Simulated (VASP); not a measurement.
# CsLi2Br3 (Immm) in VASP: notebook

The runs below take CsLi2Br3 through single point, with HSE06.

All numbers are computed with VASP 6.6.1; they aren't measurements. Logs are shortened: lines on timing, memory, paths and dates and some standing lists are left out, and cuts for length are marked.

## (1) The cell of the first run

Symmetry: Immm, No. 71, orthorhombic system. The conventional cell has a = 4.671 Å, b = 5.652 Å, c = 13.272 Å, α = 90.00°, β = 90.00°, γ = 90.00°. Cs (site symmetry mmm) has 12 Br at 3.67 to 4.66 Å and 10 Li at 4.09 to 4.46 Å and 2 Cs at 4.67 Å within 4.8 Å. Li (site symmetry mm2) has 5 Br at 2.54 to 2.85 Å within 3.4 Å. Br (site symmetry mm2) has 4 Li at 2.61 to 2.85 Å within 3.4 Å. Br (site symmetry mmm) has 2 Li at 2.54 Å within 3.4 Å.

## (2) Single point, HSE06

POSCAR

```
CsLi2Br3
1.0
   -2.3354078304      2.8259266677      6.6358930973
    2.3354078304     -2.8259266677      6.6358930973
    2.3354078304      2.8259266677     -6.6358930973
Cs Li Br
1 2 3
Direct
    0.0000000000      0.5000000000      0.5000000000
    0.3084003404      0.8084003404      0.5000000000
    0.6915996596      0.1915996596      0.5000000000
    0.7792410987      0.7792410987      0.0000000000
    0.2207589013      0.2207589013      0.0000000000
    0.5000000000      0.0000000000      0.5000000000
```

INCAR.step1

```
SYSTEM = CsLi2Br3
PREC     = Accurate       ! precision mode
ENCUT    = 520            ! plane-wave cutoff, eV
EDIFF    = 1E-5           ! SCF threshold, eV
ISMEAR   = 0              ! smearing method
SIGMA    = 0.01           ! smearing width, eV
LREAL    = .False.        ! projectors in reciprocal space
LASPH    = .True.         ! aspherical terms in the spheres
NELM     = 80             ! most SCF steps
ALGO     = Normal         ! electronic algorithm
ISIF     = 2              ! what is computed and relaxed
LWAVE    = .True.         ! write WAVECAR
LCHARG   = .False.        ! write CHGCAR
GGA      = PE             ! functional
NBANDS   = 27             ! bands
KPAR     = 4
```

INCAR.step2

```
SYSTEM = CsLi2Br3
PREC     = Accurate       ! precision mode
ENCUT    = 520            ! plane-wave cutoff, eV
EDIFF    = 1E-6           ! SCF threshold, eV
ISMEAR   = 0              ! smearing method
SIGMA    = 0.01           ! smearing width, eV
LREAL    = .False.        ! projectors in reciprocal space
LASPH    = .True.         ! aspherical terms in the spheres
NELM     = 80             ! most SCF steps
ALGO     = Normal         ! electronic algorithm
ISIF     = 2              ! what is computed and relaxed
LWAVE    = .False.        ! write WAVECAR
LCHARG   = .False.        ! write CHGCAR
GGA      = PE             ! functional
LHFCALC  = .True.         ! exact exchange
HFSCREEN = 0.2079         ! screening, 1/A
PRECFOCK = Fast         
ISTART   = 1            
NBANDS   = 27             ! bands
KPAR     = 4
```

KPOINTS

```
Automatic mesh
0
Gamma
  4 4 4
  0 0 0
```

Potentials or basis: VASP PAW PBE potentials, release 64 (Cs_sv, Li_sv, Br).

On the command line:

```
$ cat potpaw_PBE.64/Cs_sv/POTCAR potpaw_PBE.64/Li_sv/POTCAR potpaw_PBE.64/Br/POTCAR > POTCAR
$ cp INCAR.step1 INCAR
$ mpirun -np 4 vasp_std > vasp.out
$ cp INCAR.step2 INCAR
$ mpirun -np 4 vasp_std > vasp.out
```

OUTCAR:

```text
SYSTEM = CsLi2Br3
   PREC = Accurate
   ENCUT = 520
   EDIFF = 1E-6
   ISMEAR = 0
   LREAL = .False.
   LASPH = .True.
   NELM = 80
   ISIF = 2
   GGA = PE
   LHFCALC = .True.
   HFSCREEN = 0.2079
   PRECFOCK = Fast
   ISTART = 1

 ion  position               nearest neighbor table
   1  0.000  0.500  0.500-
   2  0.308  0.808  0.500-   6 2.54   5 2.61   5 2.61
   3  0.692  0.192  0.500-   6 2.54   4 2.61   4 2.61
   4  0.779  0.779  0.000-   3 2.61   3 2.61
   5  0.221  0.221  0.000-   2 2.61   2 2.61
   6  0.500  0.000  0.500-   2 2.54   3 2.54

  LATTYP: Found a body centered orthorhombic cell.
 ALAT       =     4.6708156608
 B/A-ratio  =     1.2100356224
 C/A-ratio  =     2.8414279557

  Lattice vectors:

 A1 = (  -2.3354078304,   2.8259266677,   6.6358930973)
 A2 = (   2.3354078304,  -2.8259266677,   6.6358930973)
 A3 = (   2.3354078304,   2.8259266677,  -6.6358930973)

Analysis of symmetry for initial positions (statically):
=====================================================================
 Subroutine PRICEL returns:
 Original cell was already a primitive cell.

 Routine SETGRP: Setting up the symmetry group for a
 body centered orthorhombic supercell.

 Subroutine GETGRP returns: Found  8 space group operations
 (whereof  8 operations were pure point group operations)
 out of a pool of  8 trial point group operations.

The static configuration has the point symmetry D_2h.

Analysis of symmetry for dynamics (positions and initial velocities):
=====================================================================
 Subroutine PRICEL returns:
 Original cell was already a primitive cell.

 Routine SETGRP: Setting up the symmetry group for a
 body centered orthorhombic supercell.

 Subroutine GETGRP returns: Found  8 space group operations
 (whereof  8 operations were pure point group operations)
 out of a pool of  8 trial point group operations.

The dynamic configuration has the point symmetry D_2h.

 Subroutine INISYM returns: Found  8 space group operations
 (whereof  8 operations are pure point group operations),
 and found     1 'primitive' translations

----------------------------------------------------------------------------------------

                                     Primitive cell

  volume of cell :     175.1794
[... 98 lines left out ...]
   POTIM  = 0.5000    time-step for ionic-motion
   TEBEG  =    0.0;   TEEND  =   0.0 temperature during run
   PSTRESS=    0.0 pullay stress
   NELECT =      36.0000    total number of electrons
   NUPDOWN=      -1.0000    fix difference up-down
   EMIN   =  10.00;   EMAX   =-10.00  energy-range for DOS
   EFERMI =   0.00;   METHOD = LEGACY
   ISMEAR =     0;   SIGMA  =   0.01  broadening in eV -4-tet -1-fermi 0-gaus
   EFERMI_NEDOS =   21; number of points for ismear=-14 and -15
   IALGO  =     38    algorithm
   IMIX   =      1    mixing-type and parameters
     AMIX     =   0.40;   BMIX     =  1.00
     AMIX_MAG =   1.60;   BMIX_MAG =  1.00
  volume/ion in A,a.u.               =      29.20       197.03
  Fermi-wavevector in a.u.,A,eV,Ry     =   0.966084  1.825633 12.698553  0.933317
  Thomas-Fermi vector in A             =   2.095855
   LORBIT       =      0    0 simple, 1 ext, 2 COOP (PROOUT), +10 PAW based schemes
   GGA     = PE    functional components
   LHFCALC =     T    Hartree Fock is set to
   PRECFOCK=fast      Normal, Fast or Accurate (Low or Medium for compatibility)
   ENCUT4O =  -1.0   cutoff for four orbital integrals eV
   NKREDX  =     1    reduce k-point grid by
   NKREDY  =     1    reduce k-point grid by
   NKREDZ  =     1    reduce k-point grid by
   AEXX    =    0.2500 exact exchange contribution
   HFSCREEN=    0.2079 screening length (either q_TF or 0.3 A-1)
   HFSCREENC=   0.2079 screening length for correlation (either q_TF or 0.3 A-1)
   ENCUTFOCK=  -1.0 apply spherical cutoff to Coloumb kernel
   IVDW    =     0    specifies the selected vdW correction
   LEPSILON=     F    determine dielectric tensor
   LRPA    =     F    only Hartree local field effects (RPA)
 non-spin polarized calculation
 Gauss-broadening in eV      SIGMA  =   0.01
  energy-cutoff  :      520.00
  volume of cell :      175.18
 maximum number of plane-waves:      4739
  NGX = 32; NGY = 32; NGZ = 32

 number of electron      35.9999995 magnetization

 Free energy of the ion-electron system (eV)
  ---------------------------------------------------
  ext. energy  EPLUGINS =         0.00000000
  ---------------------------------------------------
  free energy    TOTEN  =       -22.30081977 eV

  energy without entropy =      -22.30081977  energy(sigma->0) =      -22.30081977

 E-fermi :  -1.0267     XC(G=0):  -6.5760

 val. band max:       -1.1198211016   @ k =   0.0000   0.0000   0.0000
 cond. band min:       4.3824503098   @ k =   0.0000   0.0000   0.0000
 fundamental gap:      5.5022714114
 Fermi energy:        -1.0266822226

 k-point     1 :       0.0000    0.0000    0.0000
  band No.  band energies     occupation
      1     -48.4826      2.00000
      2     -48.4819      2.00000
      3     -22.1707      2.00000
      4     -15.4535      2.00000
      5     -14.9985      2.00000
      6     -14.9083      2.00000
[... 529 lines left out ...]
     26       8.1572      0.00000
     27       8.9796      0.00000

------------------------ aborting loop because EDIFF is reached ----------------------------------------

  FORCE on cell =-STRESS in cart. coord.  units (eV):
  Direction    XX          YY          ZZ          XY          YZ          ZX
  --------------------------------------------------------------------------------------
  -------------------------------------------------------------------------------------
  Total        0.0947315      0.1183366      0.2338883     -0.0000000      0.0000000      0.0000000
  in kB        0.8664070      1.0822979      2.1391244     -0.0000000      0.0000000      0.0000000
  external PRESSURE =       1.3626098 kB  Pullay stress =       0.0000000 kB

 VOLUME and BASIS-vectors are now :
 -----------------------------------------------------------------------------
  energy-cutoff  :      520.00
  volume of cell :      175.18
      direct lattice vectors                 reciprocal lattice vectors
    -2.335407830  2.825926668  6.635893097     0.000000000  0.176933112  0.075347808
     2.335407830 -2.825926668  6.635893097     0.214095368  0.000000000  0.075347808
     2.335407830  2.825926668 -6.635893097     0.214095368  0.176933112  0.000000000

 POSITION                                       TOTAL-FORCE (eV/Angst)
 -----------------------------------------------------------------------------------
      2.33541      0.00000      0.00000        -0.000000      0.000000      0.000000
      2.33541      0.00000      4.09302        -0.000000      0.000000      0.000622
      0.00000      2.82593      2.54287        -0.000000     -0.000000     -0.000622
      0.00000      0.00000     10.34192         0.000000     -0.000000     -0.013394
      0.00000      0.00000      2.92986         0.000000      0.000000      0.013394
      0.00000      2.82593      0.00000        -0.000000      0.000000      0.000000
 -----------------------------------------------------------------------------------
    total drift:                                0.000000      0.000001      0.000000

  FREE ENERGIE OF THE ION-ELECTRON SYSTEM (eV)
  ---------------------------------------------------
  free  energy   TOTEN  =       -22.3008197692 eV

  energy  without entropy=      -22.3008197692  energy(sigma->0) =      -22.30081977
```

OUTCAR.step1:

```text
SYSTEM = CsLi2Br3
   PREC = Accurate
   ENCUT = 520
   EDIFF = 1E-5
   ISMEAR = 0
   LREAL = .False.
   LASPH = .True.
   NELM = 80
[... 768 lines left out ...]
      0.00000      0.00000     10.34192        -0.000000     -0.000000     -0.007115
      0.00000      0.00000      2.92986         0.000000      0.000000      0.007115
      0.00000      2.82593      0.00000        -0.000000      0.000000     -0.000000
 -----------------------------------------------------------------------------------
    total drift:                               -0.000000     -0.000000      0.000000

  FREE ENERGIE OF THE ION-ELECTRON SYSTEM (eV)
  ---------------------------------------------------
  free  energy   TOTEN  =       -19.4100283961 eV

  energy  without entropy=      -19.4100283961  energy(sigma->0) =      -19.41002840
```

OSZICAR.step1:

```text
N       E                     dE             d eps       ncg     rms          rms(c)
DAV:   1     0.260230122124E+03    0.26023E+03   -0.14979E+04   972   0.120E+03
DAV:   2     0.979185899382E+01   -0.25044E+03   -0.24146E+03  1290   0.244E+02
DAV:   3    -0.166758259106E+02   -0.26468E+02   -0.26374E+02  1319   0.783E+01
DAV:   4    -0.196020968465E+02   -0.29263E+01   -0.29133E+01  1837   0.178E+01
DAV:   5    -0.197385774085E+02   -0.13648E+00   -0.13647E+00  1320   0.359E+00    0.321E+00
DAV:   6    -0.194366864730E+02    0.30189E+00   -0.48517E-01  1287   0.282E+00    0.200E+00
DAV:   7    -0.193990444107E+02    0.37642E-01   -0.33135E-01  1303   0.220E+00    0.917E-01
DAV:   8    -0.194096717594E+02   -0.10627E-01   -0.48310E-02  1354   0.102E+00    0.199E-01
DAV:   9    -0.194095789628E+02    0.92797E-04   -0.43854E-03  1290   0.268E-01    0.106E-01
DAV:  10    -0.194099996945E+02   -0.42073E-03   -0.89481E-04  1223   0.163E-01    0.192E-02
DAV:  11    -0.194100259882E+02   -0.26294E-04   -0.12130E-04  1333   0.585E-02    0.142E-02
DAV:  12    -0.194100283961E+02   -0.24079E-05   -0.26874E-05  1282   0.245E-02
   1 F= -.19410028E+02 E0= -.19410028E+02  d E =-.266974-108
```

Run time: 20 min. Hardware: 4 MPI ranks of Intel Xeon 6975P-C (Granite Rapids), shared host; peak memory 0.62 GiB.

What came out:

| Quantity | Value |
| --- | --- |
| Free energy | -22.3008 eV |
| Largest force | 0.013 eV/Å |
| Band gap on the k mesh | 5.50 eV |

Forces on the atoms (eV/Å):
```
Cs   0.000  0.000  0.000
Li   0.000  0.000  0.001
Li   0.000  0.000 -0.001
Br   0.000  0.000 -0.013
Br   0.000  0.000  0.013
Br   0.000  0.000  0.000
```

Caveat: the cutoff is under 1.25 times the usual one of these potentials, so pressure, stress and relaxed cells hold a basis-set (Pulay) error; the PAW data sets were made with another functional, which shifts forces and pressure a little; spin-orbit coupling is left out, which moves the levels of the heavy elements.

(Part 1 of 2 ends here.)
